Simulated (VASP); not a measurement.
# GePd (Pnma) in VASP: elastic constants with PBEsol

Aim: the elastic constants of GePd with PBEsol.

All numbers are computed with VASP 6.6.1; they aren't measurements. Logs are shortened: lines on timing, memory, paths and dates and some standing lists are left out, and cuts for length are marked.

### 1 The cell of the first run

The structure is orthorhombic, space group Pnma (No. 62). Conventional cell: a = 5.755 Å, b = 3.531 Å, c = 6.221 Å, α = 90.00°, β = 90.00°, γ = 90.00°. Ge (site symmetry m) has 6 Pd at 2.49 to 2.63 Å and 2 Ge at 2.93 Å within 3.3 Å. Pd (site symmetry m) has 6 Ge at 2.49 to 2.63 Å and 4 Pd at 2.94 to 2.98 Å within 3.3 Å.

### 2 Elastic constants, PBEsol

INCAR reads:

```
SYSTEM = GePd
PREC     = Accurate       ! precision mode
ENCUT    = 600            ! plane-wave cutoff, eV
EDIFF    = 1E-8           ! SCF threshold, eV
ISMEAR   = 1              ! smearing method
SIGMA    = 0.25           ! smearing width, eV
LREAL    = .False.        ! projectors in reciprocal space
LASPH    = .True.         ! aspherical terms in the spheres
NELM     = 100            ! most SCF steps
ALGO     = Normal         ! electronic algorithm
ISIF     = 3              ! what is computed and relaxed
LWAVE    = .False.        ! write WAVECAR
LCHARG   = .False.        ! write CHGCAR
GGA      = PS             ! functional
NBANDS   = 58             ! bands
IBRION   = 6              ! ionic algorithm
NFREE    = 2            
POTIM    = 0.015          ! step
NSW      = 1              ! ionic steps
KPAR     = 8
```

KPOINTS reads:

```
regular mesh
0
Gamma
  4 6 4
  0 0 0
```

POSCAR reads:

```
GePd
1.0
    5.7546474005      0.0000000000      0.0000000000
    0.0000000000      3.5310738233      0.0000000000
    0.0000000000      0.0000000000      6.2205113935
Ge Pd
4 4
Direct
    0.8160299875      0.7500000000      0.5787026305
    0.1839700125      0.2500000000      0.4212973695
    0.6839700125      0.2500000000      0.0787026305
    0.3160299875      0.7500000000      0.9212973695
    0.9950960161      0.7500000000      0.1889419110
    0.0049039839      0.2500000000      0.8110580890
    0.5049039839      0.2500000000      0.6889419110
    0.4950960161      0.7500000000      0.3110580890
```

Potentials or basis: VASP PAW PBE potentials, release 64 (Ge_d, Pd).

Launch:

```console
$ cat potpaw_PBE.64/Ge_d/POTCAR potpaw_PBE.64/Pd/POTCAR > POTCAR
$ mpirun -np 8 vasp_std > vasp.out
```

OUTCAR:

```text
SYSTEM = GePd
   PREC = Accurate
   ENCUT = 600
   EDIFF = 1E-8
   ISMEAR = 1
   LREAL = .False.
   LASPH = .True.
   NELM = 100
   ISIF = 3
   GGA = PS
   IBRION = 6
   NFREE = 2
   POTIM = 0.015
   NSW = 1

 ion  position               nearest neighbor table
   1  0.816  0.750  0.579-   8 2.49   6 2.53   6 2.53   7 2.61   7 2.61   5 2.63
   2  0.184  0.250  0.421-   7 2.49   5 2.53   5 2.53   8 2.61   8 2.61   6 2.63
   3  0.684  0.250  0.079-   6 2.49   8 2.53   8 2.53   5 2.61   5 2.61   7 2.63
   4  0.316  0.750  0.921-   5 2.49   7 2.53   7 2.53   6 2.61   6 2.61   8 2.63
   5  0.995  0.750  0.189-   4 2.49   2 2.53   2 2.53   3 2.61   3 2.61   1 2.63   6 2.94   6 2.94
                             8 2.98   8 2.98
   6  0.005  0.250  0.811-   3 2.49   1 2.53   1 2.53   4 2.61   4 2.61   2 2.63   5 2.94   5 2.94
                             7 2.98   7 2.98
   7  0.505  0.250  0.689-   2 2.49   4 2.53   4 2.53   1 2.61   1 2.61   3 2.63   8 2.94   8 2.94
                             6 2.98   6 2.98
   8  0.495  0.750  0.311-   1 2.49   3 2.53   3 2.53   2 2.61   2 2.61   4 2.63   7 2.94   7 2.94
                             5 2.98   5 2.98

  LATTYP: Found a simple orthorhombic cell.
 ALAT       =     3.5310738233
 B/A-ratio  =     1.6297159698
 C/A-ratio  =     1.7616486386

  Lattice vectors:

 A1 = (   0.0000000000,  -3.5310738233,   0.0000000000)
 A2 = (   5.7546474005,   0.0000000000,   0.0000000000)
 A3 = (   0.0000000000,   0.0000000000,   6.2205113935)

Analysis of symmetry for initial positions (statically):
=====================================================================
 Subroutine PRICEL returns:
 Original cell was already a primitive cell.

 Routine SETGRP: Setting up the symmetry group for a
 simple orthorhombic supercell.

 Subroutine GETGRP returns: Found  8 space group operations
 (whereof  2 operations were pure point group operations)
 out of a pool of  8 trial point group operations.

The static configuration has the point symmetry S_2 .
 The point group associated with its full space group is D_2h.

Analysis of symmetry for dynamics (positions and initial velocities):
=====================================================================
 Subroutine PRICEL returns:
 Original cell was already a primitive cell.

 Routine SETGRP: Setting up the symmetry group for a
 simple orthorhombic supercell.

 Subroutine GETGRP returns: Found  8 space group operations
 (whereof  2 operations were pure point group operations)
 out of a pool of  8 trial point group operations.

The dynamic configuration has the point symmetry S_2 .
 The point group associated with its full space group is D_2h.

 Subroutine INISYM returns: Found  8 space group operations
 (whereof  2 operations are pure point group operations),
 and found     1 'primitive' translations

----------------------------------------------------------------------------------------

                                     Primitive cell

  volume of cell :     126.4013

  direct lattice vectors                    reciprocal lattice vectors
     5.754647400  0.000000000  0.000000000     0.173772593  0.000000000  0.000000000
     0.000000000  3.531073823  0.000000000     0.000000000  0.283199970  0.000000000
     0.000000000  0.000000000  6.220511393     0.000000000  0.000000000  0.160758487

  length of vectors
     5.754647400  3.531073823  6.220511393     0.173772593  0.283199970  0.160758487

  position of ions in fractional coordinates (direct lattice)
     0.816029988  0.750000000  0.578702630
     0.183970012  0.250000000  0.421297370
     0.683970012  0.250000000  0.078702630
     0.316029988  0.750000000  0.921297370
     0.995096016  0.750000000  0.188941911
     0.004903984  0.250000000  0.811058089
[... 145 lines left out ...]
  external PRESSURE =       1.1641817 kB  Pullay stress =       0.0000000 kB
[... 107 lines left out ...]
  FREE ENERGIE OF THE ION-ELECTRON SYSTEM (eV)
  ---------------------------------------------------
  free  energy   TOTEN  =       -47.6800732420 eV

  energy  without entropy=      -47.6942185696  energy(sigma->0) =      -47.68478835

[... ionic steps 4 to 22 ...]

--------------------------------------- Ionic step       23  -------------------------------------------

 number of electron      95.9999986 magnetization

------------------------ aborting loop because EDIFF is reached ----------------------------------------
[... 79 lines left out ...]
--------------------------------------- Ionic step       25  -------------------------------------------

 number of electron      95.9999984 magnetization

 Free energy of the ion-electron system (eV)
  ---------------------------------------------------
  ext. energy  EPLUGINS =         0.00000000
  ---------------------------------------------------
  free energy    TOTEN  =       -47.70415488 eV

  energy without entropy =      -47.71974593  energy(sigma->0) =      -47.70935190

 E-fermi :   9.2215     XC(G=0): -12.5697

 val. band max:        9.1006802563   @ k =   0.2500   0.5000   0.0000
 cond. band min:       9.3407243307   @ k =   0.5000   0.1667   0.2500
 fundamental gap:      0.2400440744
 Fermi energy:         9.2214785398

 k-point     1 :       0.0000    0.0000    0.0000
  band No.  band energies     occupation
      1     -15.7239      2.00000
      2     -15.7191      2.00000
      3     -15.7075      2.00000
      4     -15.7037      2.00000
      5     -15.6806      2.00000
      6     -15.6713      2.00000
[... 1453 lines left out ...]
     57      15.0716      0.00000
     58      15.0783      0.00000

 [... further k-points ...]

------------------------ aborting loop because EDIFF is reached ----------------------------------------

  FORCE on cell =-STRESS in cart. coord.  units (eV):
  Direction    XX          YY          ZZ          XY          YZ          ZX
  --------------------------------------------------------------------------------------
  -------------------------------------------------------------------------------------
  Total        0.0964934      0.0667768      0.0697296      0.0000000      0.0000000     -0.0402383
  in kB        1.2230849      0.8464173      0.8838447      0.0000000      0.0000000     -0.5100330
  external PRESSURE =       0.9844490 kB  Pullay stress =       0.0000000 kB
[... 23 lines left out ...]
  FREE ENERGIE OF THE ION-ELECTRON SYSTEM (eV)
  ---------------------------------------------------
  free  energy   TOTEN  =       -47.7041548786 eV

  energy  without entropy=      -47.7197459326  energy(sigma->0) =      -47.70935190

 INTERNAL STRAIN TENSORS FROM STRAINED CELLS
 ============================================

 INTERNAL STRAIN TENSOR FOR ION    1 for displacements in x,y,z  (eV/Angst):
          X           Y           Z          XY          YZ          ZX
  --------------------------------------------------------------------------------
  x    -4.39149    -0.16541    -2.20440    -0.00005     0.00002    -1.58953
  y    -0.00000    -0.00000     0.00000     0.99456     5.41971    -0.00000
  z    -1.70832     6.44669    -3.98437     0.00008     0.00003     0.14615

 INTERNAL STRAIN TENSORS FROM DISPLACED ATOMS
 ============================================

 INTERNAL STRAIN TENSOR FOR ION    1 for displacements in x,y,z  (eV/Angst):
          X           Y           Z          XY          YZ          ZX
  --------------------------------------------------------------------------------
  x    -4.35621    -0.17874    -2.24946     0.00000     0.00000    -1.59786
  y    -0.00000    -0.00000     0.00000     0.99893     5.41447     0.00000
  z    -1.80265     6.37939    -4.04149     0.00000     0.00000     0.16359

 INTERNAL STRAIN TENSOR FOR ION    8 for displacements in x,y,z  (eV/Angst):
          X           Y           Z          XY          YZ          ZX
  --------------------------------------------------------------------------------
  x     1.65309     0.51858     3.10262     0.00000     0.00000     0.26113
  y     0.00000     0.00000     0.00000     0.66304    -0.89671    -0.00000
  z    -0.42733    -2.14597    -1.07674     0.00000     0.00000     2.57603

 Eigenvectors and eigenvalues of the dynamical matrix
 ----------------------------------------------------

   1 f  =    7.292155 THz    45.817959 2PiTHz  243.240095 cm-1    30.157915 meV
             X         Y         Z           dx          dy          dz
      4.695965  2.648305  3.599826    -0.376517   -0.000000   -0.249928
      1.058683  0.882768  2.620685     0.376517    0.000000    0.249928
      3.936006  0.882768  0.489571    -0.376517    0.000000    0.249928
      1.818641  2.648305  5.730941     0.376517   -0.000000   -0.249928
      5.726427  2.648305  1.175315    -0.213313   -0.000000   -0.016376
      0.028221  0.882768  5.045196     0.213313    0.000000    0.016376
      2.905544  0.882768  4.285571    -0.213313   -0.000000    0.016376
      2.849103  2.648305  1.934940     0.213313   -0.000000   -0.016376
[... 243 lines left out ...]
  24 f/i=    0.003033 THz     0.019057 2PiTHz    0.101170 cm-1     0.012544 meV
             X         Y         Z           dx          dy          dz
      4.695965  2.648305  3.599826     0.000344   -0.000000    0.318375
      1.058683  0.882768  2.620685     0.000344   -0.000000    0.318375
      3.936006  0.882768  0.489571    -0.000344   -0.000000    0.318375
      1.818641  2.648305  5.730941    -0.000344   -0.000000    0.318375
      5.726427  2.648305  1.175315    -0.000131   -0.000000    0.385535
      0.028221  0.882768  5.045196    -0.000131   -0.000000    0.385535
      2.905544  0.882768  4.285571     0.000131   -0.000000    0.385535
      2.849103  2.648305  1.934940     0.000131   -0.000000    0.385535

--------------------------------------------------------------------------------------------------------

 ELASTIC MODULI CONTR FROM IONIC RELAXATION (kBar)
 Direction    XX          YY          ZZ          XY          YZ          ZX
 --------------------------------------------------------------------------------
 XX        -186.9733      8.1830   -172.3205      0.0000     -0.0000      0.0000
 YY           8.1830   -307.8123    108.5502      0.0000      0.0000     -0.0000
 ZZ        -172.3205    108.5502   -236.5143      0.0000     -0.0000      0.0000
 XY           0.0000      0.0000      0.0000     -7.4038      0.0000     -0.0000
 YZ          -0.0000      0.0000     -0.0000      0.0000   -210.4031     -0.0000
 ZX           0.0000     -0.0000      0.0000     -0.0000     -0.0000    -44.7656
 --------------------------------------------------------------------------------

 TOTAL ELASTIC MODULI (kBar)
 Direction    XX          YY          ZZ          XY          YZ          ZX
 --------------------------------------------------------------------------------
 XX        2367.4453   1173.0655    960.1563      0.0000     -0.0000      0.0000
 YY        1173.0655   1786.4404   1311.3776      0.0000      0.0000     -0.0000
 ZZ         960.1563   1311.3776   2159.7383      0.0000     -0.0000      0.0000
 XY           0.0000      0.0000      0.0000    843.7727      0.0000     -0.0000
 YZ          -0.0000      0.0000     -0.0000      0.0000    717.8327     -0.0000
 ZX           0.0000     -0.0000      0.0000     -0.0000     -0.0000    935.7241
 --------------------------------------------------------------------------------
```

It took 9.4 min on 8 MPI ranks of Intel Xeon 6975P-C (Granite Rapids), shared host; peak memory 0.76 GiB.

What came out:

```yaml
Voigt_bulk_modulus: 147 GPa
Highest_phonon_frequency_at_Γ: 243 cm⁻¹
```

Phonon frequencies in cm⁻¹ (negative: imaginary):
```tsv
q point	frequencies
(0.000, 0.000, 0.000)	0 0 0 90 99 117 122 123 124 131 135 161 163 167 172 175 176 184 196 198 223 231 232 243
```

Elastic tensor in Voigt notation (GPa, in the Cartesian axes of the cell as first typed):
```
237 117  96   0   0   0
117 179 131   0   0   0
 96 131 216   0   0   0
  0   0   0  72   0   0
  0   0   0   0  94   0
  0   0   0   0   0  84
```

Clamped-ion elastic tensor (GPa):
```
255 116 113   0   0   0
116 209 120   0   0   0
113 120 240   0   0   0
  0   0   0  93   0   0
  0   0   0   0  98   0
  0   0   0   0   0  85
```

Caveat: the PAW data sets were made with another functional, which shifts forces and pressure a little.
